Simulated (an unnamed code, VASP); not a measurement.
# AlP: VASP beside the unnamed code, part 2 of 2

One calculation is typed for both programs; each brings its own data sets. How far apart do they land? The structure shown is the end of the unnamed-code relaxation below.

VASP 6.6.1 and the unnamed code.

So far. Step 3 (VASP: single point, LDA, pair 1): The run ends at a pressure of 11.85 GPa, with forces up to 2.1e-4 eV/Å.

### 6. VASP: single point, LDA, pair 2

Level of this step: LDA; plane waves and PAW (Al, P) (VASP).

The same cell, functional (in two slightly different forms), mesh and smearing now go to VASP, with its own data sets.

File INCAR:

```
SYSTEM = AlP
PREC = Accurate
ENCUT = 500
EDIFF = 1E-06
NELM = 120
ISMEAR = 0
SIGMA = 0.02
LREAL = .FALSE.
ALGO = Normal
GGA = CA
NBANDS = 14
LORBIT = 11
LWAVE = .FALSE.
LCHARG = .FALSE.
ISIF = 2
LASPH = .TRUE.
GGA_COMPAT = .FALSE.
EFERMI = MIDGAP
```

File POSCAR:

```
AlP
1.0
    3.7552751043     -0.0000002806      0.0000000000
   -1.8776373091      3.2521637788      0.0000000000
    0.0000000000      0.0000000000      6.1739690100
Al P
2 2
Direct
    0.3333333333      0.6666666667      0.0003162739
    0.6666666667      0.3333333333      0.5003162739
    0.3333333333      0.6666666667      0.3746837261
    0.6666666667      0.3333333333      0.8746837261
```

File KPOINTS:

```
Automatic mesh
0
Gamma
9 9 4
0 0 0
```

PAW data sets: Al and P (LDA family, release 64).

Run with:

```
$ mpirun -np 1 vasp_std
```

Numbers of over 12 decimals in the logs are rounded to 6 here.

Log:

```text
[... set-up lines as in an earlier step ...]
 entering main loop
       N       E                     dE             d eps       ncg     rms          rms(c)
DAV:   1     0.368182920588E+02    0.36818E+02   -0.60312E+03  1008   0.913E+02
DAV:   2    -0.205859650359E+02   -0.57404E+02   -0.52002E+02  1368   0.139E+02
DAV:   3    -0.236216505733E+02   -0.30357E+01   -0.30158E+01  1380   0.331E+01
DAV:   4    -0.236612397653E+02   -0.39589E-01   -0.39576E-01  1182   0.467E+00
[...]
DAV:  10    -0.227202946930E+02   -0.17926E-04   -0.89361E-05  1252   0.588E-02    0.174E-02
DAV:  11    -0.227202956112E+02   -0.91826E-06   -0.13911E-05  1284   0.206E-02    0.262E-02
DAV:  12    -0.227202946146E+02    0.99661E-06   -0.55641E-06  1182   0.116E-02
   1 F= -.22720295E+02 E0= -.22720295E+02  d E =0.000000E+00
```

From OUTCAR (step 6):

```text
  Total        3.0084088      3.0084088      3.0099127      0.0000000     -0.0000000      0.0000000
  in kB       63.9247205     63.9247205     63.9566768      0.0000000     -0.0000000      0.0000000
  external PRESSURE =      63.9353726 kB  Pullay stress =       0.0000000 kB

 POSITION                                       TOTAL-FORCE (eV/Angst)
 -----------------------------------------------------------------------------------
      0.00000      2.16811      0.00195         0.000000     -0.000000      0.000117
      1.87764      1.08405      3.08894         0.000000      0.000000      0.000117
      0.00000      2.16811      2.31329        -0.000000     -0.000000     -0.000117
      1.87764      1.08405      5.40027        -0.000000     -0.000000     -0.000117
 -----------------------------------------------------------------------------------
    total drift:                               -0.000000      0.000000     -0.000232

  FREE ENERGIE OF THE ION-ELECTRON SYSTEM (eV)
  ---------------------------------------------------
  free  energy   TOTEN  =       -22.7202946146 eV

  energy  without entropy=      -22.7202946146  energy(sigma->0) =      -22.72029461

[... 1 part as in an earlier step ...]

[... 2 further parts left out ...]
[key lines of the parts left out:]
E-fermi :   6.1790
```

The run ends at a pressure of 6.39 GPa, with forces up to 1.2e-4 eV/Å.

### 7. Comparison

Compared:

| quantity | unnamed code | VASP | difference |
| --- | --- | --- | --- |
| pressure (GPa) | 6.32 | 6.39 | -0.07 |
| gap on the k mesh (eV) | 1.766 | 1.760 | +0.005 |

A gap on the mesh is an upper bound, since the band edges may lie between its points.

### 8. The unnamed code: relaxation, LDA

This run makes the geometry at which the two programs are then compared. The cell compared in this pair holds 77.81 Å³, against 75.40 Å³ for the pair before.

The structure compared here is the end of the unnamed-code relaxation.

File input.yaml:

```yaml
crystal:
  lattice:
    - [3.796011099, -2.836e-07, 0.0]
    - [-1.8980053039, 3.2874421866, 0.0]
    - [0.0, 0.0, 6.2350062754]
  atoms:
    - { symbol: Al, position: [0.3333333333, 0.6666666667, 0.0001397082] }
    - { symbol: Al, position: [0.6666666667, 0.3333333333, 0.5001397082] }
    - { symbol: P, position: [0.3333333333, 0.6666666667, 0.3748602918] }
    - { symbol: P, position: [0.6666666667, 0.3333333333, 0.8748602918] }
kpoints:
  mp_grid: { grid: [9, 9, 4] }
hamiltonian:
  xc: lda
scf:
  occupations: { method: gaussian, width: 0.02 }
output:
  forces: true
  stress: true
  eigenvalues: true
relax:
  adjacent_minimum: "off"
  f_tol: 0.001
  max_steps: 60
  cell: { stress_tol: 0.02, fix: [volume] }
```

Run with:

```
$ dft run input.yaml --threads 4 --pin off --max-ram 8192MiB --backend cpu --events-out ev --progress --plain --runs-dir out
```

Log:

```text
[...]
Crystal: 4 atoms, lattice volume = 77.808 Å³
Basis set: ecut = 420 eV, 1521 PW (Γ)
Bands: 12, of which v1, the nominal top of the filled ones, is band 8 counted from 1 (7 counted from 0)
Symmetry: 12 space group operations
[...]
k-points: 36 of 324 (time reversal used)
[...]
--- Relaxed structure (3 steps of the walk, 3 accepted, 1 SCFs on fresh bases) ---
[...]
cell:  # Å, volume = 77.8077 Å³
    - [3.795469, -2.8355675943374067e-7, 0]
    - [-1.897734, 3.286973, 0]
    - [0, 0, 6.236786]
  atoms:
    - { symbol: Al, position: [0.333333, 0.666667, 0.000220736] }
    - { symbol: Al, position: [0.666667, 0.333333, 0.500221] }
    - { symbol: P, position: [0.333333, 0.666667, 0.374779] }
    - { symbol: P, position: [0.666667, 0.333333, 0.874779] }
[key lines of the parts left out:]
SCF converged after 3 iterations
Free energy (F): -2480.049735 eV
Fermi energy:    6.317924 eV
P = ⅓ Tr σ = 2.9202 GPa (29.202 kbar)
```

The job ended after 7.8 s (4 threads of Arm Neoverse N1, shared host; peak memory 0.38 GiB).

### 9. VASP: single point, LDA, pair 3

The same cell, functional (in two slightly different forms), mesh and smearing now go to VASP, with its own data sets.

INCAR is that of step 6.

File POSCAR:

```
AlP
1.0
    3.7954694452     -0.0000002836      0.0000000000
   -1.8977344770      3.2869731006      0.0000000000
    0.0000000000      0.0000000000      6.2367860058
Al P
2 2
Direct
    0.3333333333      0.6666666667      0.0002207359
    0.6666666667      0.3333333333      0.5002207359
    0.3333333333      0.6666666667      0.3747792641
    0.6666666667      0.3333333333      0.8747792641
```

KPOINTS is that of step 6.

Run with:

```
$ mpirun -np 1 vasp_std
```

Log:

```text
[... set-up lines as in an earlier step ...]
 entering main loop
       N       E                     dE             d eps       ncg     rms          rms(c)
DAV:   1     0.375717625962E+02    0.37572E+02   -0.60244E+03  1008   0.909E+02
DAV:   2    -0.205480933717E+02   -0.58120E+02   -0.53044E+02  1472   0.138E+02
DAV:   3    -0.236572142239E+02   -0.31091E+01   -0.30887E+01  1368   0.322E+01
DAV:   4    -0.236973137360E+02   -0.40100E-01   -0.40090E-01  1214   0.472E+00
[...]
DAV:  10    -0.227904106562E+02   -0.24532E-04   -0.87349E-05  1278   0.584E-02    0.172E-02
DAV:  11    -0.227904110702E+02   -0.41403E-06   -0.14594E-05  1272   0.207E-02    0.241E-02
DAV:  12    -0.227904101445E+02    0.92575E-06   -0.59333E-06  1188   0.120E-02
   1 F= -.22790410E+02 E0= -.22790410E+02  d E =0.000000E+00
```

Parts of OUTCAR (step 9):

```text
  Total        1.4453379      1.4453379      1.4447250     -0.0000000      0.0000000      0.0000000
  in kB       29.7616840     29.7616840     29.7490624     -0.0000000      0.0000000      0.0000000
  external PRESSURE =      29.7574768 kB  Pullay stress =       0.0000000 kB

 POSITION                                       TOTAL-FORCE (eV/Angst)
 -----------------------------------------------------------------------------------
      0.00000      2.19132      0.00138        -0.000000      0.000000      0.000619
      1.89773      1.09566      3.11977         0.000000     -0.000000      0.000619
      0.00000      2.19132      2.33742         0.000000     -0.000000     -0.000619
      1.89773      1.09566      5.45581        -0.000000      0.000000     -0.000619
 -----------------------------------------------------------------------------------
    total drift:                               -0.000000      0.000000      0.000536

  FREE ENERGIE OF THE ION-ELECTRON SYSTEM (eV)
  ---------------------------------------------------
  free  energy   TOTEN  =       -22.7904101445 eV

  energy  without entropy=      -22.7904101445  energy(sigma->0) =      -22.79041014

[... 1 part as in an earlier step ...]

[... 2 further parts left out ...]
[key lines of the parts left out:]
E-fermi :   5.8823
```

The run ends at a pressure of 2.98 GPa, with forces up to 6.2e-4 eV/Å.

### 10. Comparison

The two programs side by side:

| quantity | unnamed code | VASP | difference |
| --- | --- | --- | --- |
| pressure (GPa) | 2.92 | 2.98 | -0.06 |
| gap on the k mesh (eV) | 1.798 | 1.794 | +0.005 |

A gap on the mesh is an upper bound, since the band edges may lie between its points.

### 11. Results

| Quantity | Value |
| --- | --- |
| difference in gap on the k mesh (single point, LDA, pair 1) | 0.0080 eV |
| difference in gap on the k mesh (single point, LDA, pair 2) | 0.0052 eV |
| difference in gap on the k mesh (single point, LDA, pair 3) | 0.0045 eV |

**Reading.** The difference in gap on the k mesh is 0.0080 eV (single point, LDA, pair 1), within the 0.08 eV picked in this series as the mark of a large difference. 7 further pairs of this series are not shown here. Such differences can come from data sets, numerical settings and the points named under the comparisons, not from the functional's error against experiment.

[Lines on the potential files, build, host, timing and source positions are cut from VASP's logs without a mark.]

[Logs are printed without paths, hosts, clocks, repeated set-up lines and the standing remarks that a program may print on its own settings, such as how far it seeks lower states.]

[Hosts, paths, dates, database ids (printed as entryN), source tags and the programs' standing remarks are cut or masked in the printed files.]

[VASP runs that did not converge can be left out without a line of their own.]
